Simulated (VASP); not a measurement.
# NaWO3 (P4/mmm) in VASP: single point with r2SCAN

Aim: the single point of NaWO3 with r2SCAN.

Program: VASP 6.6.1. These are calculated values, not measurements. Logs are shortened: lines on timing, memory, paths and dates and some standing lists are left out, and cuts for length are marked.

**1. The cell of the first run**

The structure is tetragonal, space group P4/mmm (No. 123). Conventional cell: a = 3.850 Å, b = 3.850 Å, c = 3.927 Å, α = 90.00°, β = 90.00°, γ = 90.00°. Within 3.6 Å of Na (site symmetry 4/mmm) lie 12 O at 2.72 to 2.75 Å and 8 W at 3.36 Å. W (site symmetry 4/mmm) has 6 O at 1.93 to 1.96 Å within 2.6 Å. O (site symmetry mmm) has 2 W at 1.93 Å within 2.6 Å. Within 2.6 Å of O (site symmetry 4/mmm) lie 2 W at 1.96 Å.

**2. Single point, r2SCAN (strain +0.0200 x Voigt [0, 1, 0, 0, 0, 0])**

File POSCAR:

```
NaWO3
1.0
    3.8500000000      0.0000000000      0.0000000000
    0.0000000000      3.9270000000      0.0000000000
    0.0000000000      0.0000000000      3.8500000000
Na W O
1 1 3
Direct
    0.0000000000      0.0000000000      0.0000000000
    0.5000000000      0.5000000000      0.5000000000
    0.5000000000      0.5000000000      0.0000000000
    0.0000000000      0.5000000000      0.5000000000
    0.5000000000      0.0000000000      0.5000000000
```

File INCAR.step1:

```
PREC = Accurate ; ENCUT = 520
ISMEAR = 0 ; SIGMA = 0.15
LREAL = False ; LASPH = True
NELM = 100 ; NBANDS = 28
GGA = PE ; ALGO = Normal
EDIFF = 1E-4 ; LWAVE = True
LCHARG = False
```

File INCAR.step2:

```
PREC = Accurate ; ENCUT = 520
EDIFF = 1E-6 ; ISMEAR = 0
SIGMA = 0.15 ; LREAL = False
LASPH = True ; NELM = 100
ALGO = Normal ; ISIF = 2
LWAVE = False ; LCHARG = False
METAGGA = R2SCAN ; LMIXTAU = True
NBANDS = 28 ; ISTART = 1
```

File KPOINTS:

```
Automatic mesh
0
Gamma
  12 12 12
```

Potentials or basis: VASP PAW PBE potentials, release 64 (Na_pv, W_sv, O).

On the command line:

```console
> cat potpaw_PBE.64/Na_pv/POTCAR potpaw_PBE.64/W_sv/POTCAR potpaw_PBE.64/O/POTCAR > POTCAR
> cp INCAR.step1 INCAR
> mpirun -np 1 vasp_std > vasp.out
> cp INCAR.step2 INCAR
> mpirun -np 1 vasp_std > vasp.out
```

OUTCAR:

```text
PREC = Accurate
   ENCUT = 520
   EDIFF = 1E-6
   ISMEAR = 0
   LREAL = False
   LASPH = True
   NELM = 100
   ISIF = 2
   METAGGA = R2SCAN
   ISTART = 1

 ion  position               nearest neighbor table
   1  0.000  0.000  0.000-
   2  0.500  0.500  0.500-   3 1.93   4 1.93   3 1.93   4 1.93   5 1.96   5 1.96
   3  0.500  0.500  0.000-   2 1.93   2 1.93
   4  0.000  0.500  0.500-   2 1.93   2 1.93
   5  0.500  0.000  0.500-   2 1.96   2 1.96

  LATTYP: Found a simple tetragonal cell.
 ALAT       =     3.8500000000
 C/A-ratio  =     1.0200000000

  Lattice vectors:

 A1 = (  -3.8500000000,   0.0000000000,   0.0000000000)
 A2 = (   0.0000000000,   0.0000000000,   3.8500000000)
 A3 = (   0.0000000000,   3.9270000000,   0.0000000000)

Analysis of symmetry for initial positions (statically):
=====================================================================
 Subroutine PRICEL returns:
 Original cell was already a primitive cell.

 Routine SETGRP: Setting up the symmetry group for a
 simple tetragonal supercell.

 Subroutine GETGRP returns: Found 16 space group operations
 (whereof 16 operations were pure point group operations)
 out of a pool of 16 trial point group operations.

The static configuration has the point symmetry D_4h.

Analysis of symmetry for dynamics (positions and initial velocities):
=====================================================================
 Subroutine PRICEL returns:
 Original cell was already a primitive cell.

 Routine SETGRP: Setting up the symmetry group for a
 simple tetragonal supercell.

 Subroutine GETGRP returns: Found 16 space group operations
 (whereof 16 operations were pure point group operations)
 out of a pool of 16 trial point group operations.

The dynamic configuration has the point symmetry D_4h.

 Subroutine INISYM returns: Found 16 space group operations
 (whereof 16 operations are pure point group operations),
 and found     1 'primitive' translations

----------------------------------------------------------------------------------------

                                     Primitive cell

  volume of cell :      58.2080

  direct lattice vectors                    reciprocal lattice vectors
     3.850000000  0.000000000  0.000000000     0.259740260  0.000000000  0.000000000
     0.000000000  3.927000000  0.000000000     0.000000000  0.254647313  0.000000000
     0.000000000  0.000000000  3.850000000     0.000000000  0.000000000  0.259740260

  length of vectors
     3.850000000  3.927000000  3.850000000     0.259740260  0.254647313  0.259740260

  position of ions in fractional coordinates (direct lattice)
     0.000000000  0.000000000  0.000000000
     0.500000000  0.500000000  0.500000000
     0.500000000  0.500000000  0.000000000
     0.000000000  0.500000000  0.500000000
     0.500000000  0.000000000  0.500000000

  ion indices of the primitive-cell ions
   primitive index   ion index
                 1           1
                 2           2
                 3           3
                 4           4
                 5           5

----------------------------------------------------------------------------------------

 KPOINTS: Automatic mesh

Automatic generation of k-mesh.
 Grid dimensions read from file:
 generate k-points for:   12   12   12

 Generating k-lattice:

  Cartesian coordinates                     Fractional coordinates (reciprocal lattice)
     0.021645022  0.000000000  0.000000000     0.083333333  0.000000000  0.000000000
     0.000000000  0.021220609  0.000000000     0.000000000  0.083333333  0.000000000
     0.000000000  0.000000000  0.021645022     0.000000000  0.000000000  0.083333333

  Length of vectors
     0.021645022  0.021220609  0.021645022

  Shift w.r.t. Gamma in fractional coordinates (k-lattice)
     0.000000000  0.000000000  0.000000000

 Subroutine IBZKPT returns following result:
 ===========================================

 Found    196 irreducible k-points:

 Following reciprocal coordinates:
            Coordinates               Weight
  0.000000  0.000000  0.000000      1.000000
  0.083333  0.000000  0.000000      4.000000
  0.166667  0.000000  0.000000      4.000000
  0.250000  0.000000  0.000000      4.000000
  0.333333  0.000000  0.000000      4.000000
  0.416667  0.000000  0.000000      4.000000
[... 16 lines left out ...]
  0.083333  0.250000  0.000000      8.000000
  0.166667  0.250000  0.000000      8.000000
 [... further k-points ...]
   k-points           NKPTS =    196   k-points in BZ     NKDIM =    196   number of bands    NBANDS=     28
   number of dos      NEDOS =    301   number of ions     NIONS =      5
   total plane-waves  NPLWV =  27000
   dimension x,y,z NGX =    30 NGY =   30 NGZ =   30
   dimension x,y,z NGXF=    60 NGYF=   60 NGZF=   60
   ions per type =               1   1   3
   NGX,Y,Z   is equivalent  to a cutoff of  12.95, 12.70, 12.95 a.u.
   NGXF,Y,Z  is equivalent  to a cutoff of  25.91, 25.40, 25.91 a.u.
 SYSTEM =  unknown system
   PREC   = accura    normal or accurate (medium, high low for compatibility)
   ISTART =      1    job   : 0-new  1-cont  2-samecut
   ICHARG =      0    charge: 1-file 2-atom 10-const
   ISPIN  =      1    spin polarized calculation?
   LNONCOLLINEAR =      F non collinear calculations
   LSORBIT =      F    spin-orbit coupling
   LASPH  =      T    aspherical Exc in radial PAW
   ENCUT  =  520.0 eV  38.22 Ry    6.18 a.u.   7.16  7.30  7.16*2*pi/ulx,y,z
   NELM   =    100;   NELMIN=  2; NELMDL=  0     # of ELM steps
   EDIFF  = 0.1E-05   stopping-criterion for ELM
   LREAL  =      F    real-space projection
   EDIFFG = 0.1E-04   stopping-criterion for IOM
   NSW    =      0    number of steps for IOM
   IBRION =     -1    ionic relax: 0-MD 1-quasi-New 2-CG
   NFREE  =      0    steps in history (QN), initial steepest desc. (CG)
   ISIF   =      2    stress and relaxation
   ISYM   =      2    0-nonsym 1-usesym 2-fastsym
   POTIM  = 0.5000    time-step for ionic-motion
   TEBEG  =    0.0;   TEEND  =   0.0 temperature during run
   PSTRESS=    0.0 pullay stress
   NELECT =      39.0000    total number of electrons
   NUPDOWN=      -1.0000    fix difference up-down
   EMIN   =  10.00;   EMAX   =-10.00  energy-range for DOS
   EFERMI =   0.00;   METHOD = LEGACY
   ISMEAR =     0;   SIGMA  =   0.15  broadening in eV -4-tet -1-fermi 0-gaus
   EFERMI_NEDOS =   21; number of points for ismear=-14 and -15
   IALGO  =     38    algorithm
   IMIX   =      4    mixing-type and parameters
     AMIX     =   0.40;   BMIX     =  1.00
     AMIX_MAG =   1.60;   BMIX_MAG =  1.00
  volume/ion in A,a.u.               =      11.64        78.56
  Fermi-wavevector in a.u.,A,eV,Ry     =   1.432525  2.707080 27.920900  2.052128
  Thomas-Fermi vector in A             =   2.552143
   LORBIT       =      0    0 simple, 1 ext, 2 COOP (PROOUT), +10 PAW based schemes
   METAGGA = R2SCAN    functional components
   LHFCALC =     F    Hartree Fock is set to
   AEXX    =    0.0000 exact exchange contribution
   IVDW    =     0    specifies the selected vdW correction
   LEPSILON=     F    determine dielectric tensor
   LRPA    =     F    only Hartree local field effects (RPA)
 non-spin polarized calculation
 Gauss-broadening in eV      SIGMA  =   0.15
  energy-cutoff  :      520.00
  volume of cell :       58.21
 maximum number of plane-waves:      1586
 NGX is ok and might be reduce to    30
   NGX = 15   NGY = 15   NGZ = 15

 number of electron      39.0000029 magnetization

 Free energy of the ion-electron system (eV)
  ---------------------------------------------------
  ext. energy  EPLUGINS =         0.00000000
  ---------------------------------------------------
  free energy    TOTEN  =       -84.22189803 eV

  energy without entropy =      -84.21229567  energy(sigma->0) =      -84.21709685

 E-fermi :   6.1138     XC(G=0): -11.5529

 val. band max:        6.1024881671   @ k =   0.1667   0.0833   0.1667
 cond. band min:       6.1174539317   @ k =   0.1667   0.3333   0.1667
 fundamental gap:      0.0149657647
 Fermi energy:         6.1138033827

 k-point     1 :       0.0000    0.0000    0.0000
  band No.  band energies     occupation
      1     -72.3600      2.00000
      2     -35.9473      2.00000
      3     -35.9473      2.00000
      4     -35.8992      2.00000
      5     -19.7014      2.00000
      6     -19.6932      2.00000
[... 20 lines left out ...]
     27      14.9151      0.00000
     28      17.7135      0.00000

 k-point     2 :       0.0833    0.0000    0.0000
  band No.  band energies     occupation
      1     -72.3599      2.00000
      2     -35.9533      2.00000
      3     -35.9470      2.00000
      4     -35.8989      2.00000
      5     -19.7013      2.00000
      6     -19.6957      2.00000
[... 20 lines left out ...]
     27      15.0253      0.00000
     28      17.6940      0.00000

 k-point     3 :       0.1667    0.0000    0.0000
  band No.  band energies     occupation
      1     -72.3598      2.00000
      2     -35.9699      2.00000
      3     -35.9463      2.00000
      4     -35.8982      2.00000
      5     -19.7027      2.00000
      6     -19.7010      2.00000
[... 20 lines left out ...]
     27      15.3636      0.00000
     28      17.7964      0.00000

 k-point     4 :       0.2500    0.0000    0.0000
  band No.  band energies     occupation
      1     -72.3596      2.00000
      2     -35.9924      2.00000
      3     -35.9454      2.00000
      4     -35.8973      2.00000
      5     -19.7122      2.00000
      6     -19.7006      2.00000
[... 578 lines left out ...]
     27      15.7623      0.00000
     28      17.9981      0.00000

 k-point    23 :       0.0833    0.2500    0.0000
  band No.  band energies     occupation
      1     -72.3597      2.00000
      2     -35.9520      2.00000
      3     -35.9457      2.00000
      4     -35.9336      2.00000
      5     -19.7186      2.00000
      6     -19.6944      2.00000
[... 20 lines left out ...]
     27      15.7179      0.00000
     28      17.8046      0.00000

 k-point    24 :       0.1667    0.2500    0.0000
  band No.  band energies     occupation
      1     -72.3595      2.00000
      2     -35.9685      2.00000
      3     -35.9450      2.00000
      4     -35.9329      2.00000
      5     -19.7171      2.00000
      6     -19.6994      2.00000
[... 20 lines left out ...]
     27      15.5417      0.00000
     28      17.6611      0.00000

 [... further k-points ...]

------------------------ aborting loop because EDIFF is reached ----------------------------------------

  FORCE on cell =-STRESS in cart. coord.  units (eV):
  Direction    XX          YY          ZZ          XY          YZ          ZX
  --------------------------------------------------------------------------------------
  -------------------------------------------------------------------------------------
  Total        1.7547981     -1.3111561      1.7547981     -0.0000000      0.0000000      0.0000000
  in kB       48.3009178    -36.0896449     48.3009178     -0.0000000      0.0000000      0.0000000
  external PRESSURE =      20.1707303 kB  Pullay stress =       0.0000000 kB

 VOLUME and BASIS-vectors are now :
 -----------------------------------------------------------------------------
  energy-cutoff  :      520.00
  volume of cell :       58.21
      direct lattice vectors                 reciprocal lattice vectors
     3.850000000  0.000000000  0.000000000     0.259740260  0.000000000  0.000000000
     0.000000000  3.927000000  0.000000000     0.000000000  0.254647313  0.000000000
     0.000000000  0.000000000  3.850000000     0.000000000  0.000000000  0.259740260

 POSITION                                       TOTAL-FORCE (eV/Angst)
 -----------------------------------------------------------------------------------
      0.00000      0.00000      0.00000         0.000000      0.000000      0.000000
      1.92500      1.96350      1.92500         0.000000      0.000000      0.000000
      1.92500      1.96350      0.00000         0.000000      0.000000      0.000000
      0.00000      1.96350      1.92500         0.000000      0.000000      0.000000
      1.92500      0.00000      1.92500         0.000000      0.000000      0.000000
 -----------------------------------------------------------------------------------
    total drift:                                0.000000      0.000000     -0.000000

  FREE ENERGIE OF THE ION-ELECTRON SYSTEM (eV)
  ---------------------------------------------------
  free  energy   TOTEN  =       -84.2218980325 eV

  energy  without entropy=      -84.2122956750  energy(sigma->0) =      -84.21709685
```

Wall time 13 min (1 thread of Intel Xeon Platinum 8488C (Sapphire Rapids), shared host); peak memory 0.38 GiB.

Results:

| Item | Value |
| --- | --- |
| Free energy | -84.2219 eV |
| Pressure | 2.0 GPa |
| Band gap on the k mesh | zero (an odd number of electrons rules out a gap without spin polarisation) |

Stress tensor (GPa, compression positive):
```
 4.83  0.00  0.00
 0.00 -3.61  0.00
 0.00  0.00  4.83
```

Caveat: the cell differs from its parent crystal (strain +0.0200 x Voigt [0, 1, 0, 0, 0, 0]); the stress differs along the axes, from -4 to 5 GPa; the PAW data sets were made with another functional, which shifts forces and pressure a little; spin-orbit coupling is left out, which moves the levels of the heavy elements; an odd number of electrons without spin polarisation forces a metal; a magnetic or distorted state may lie lower.
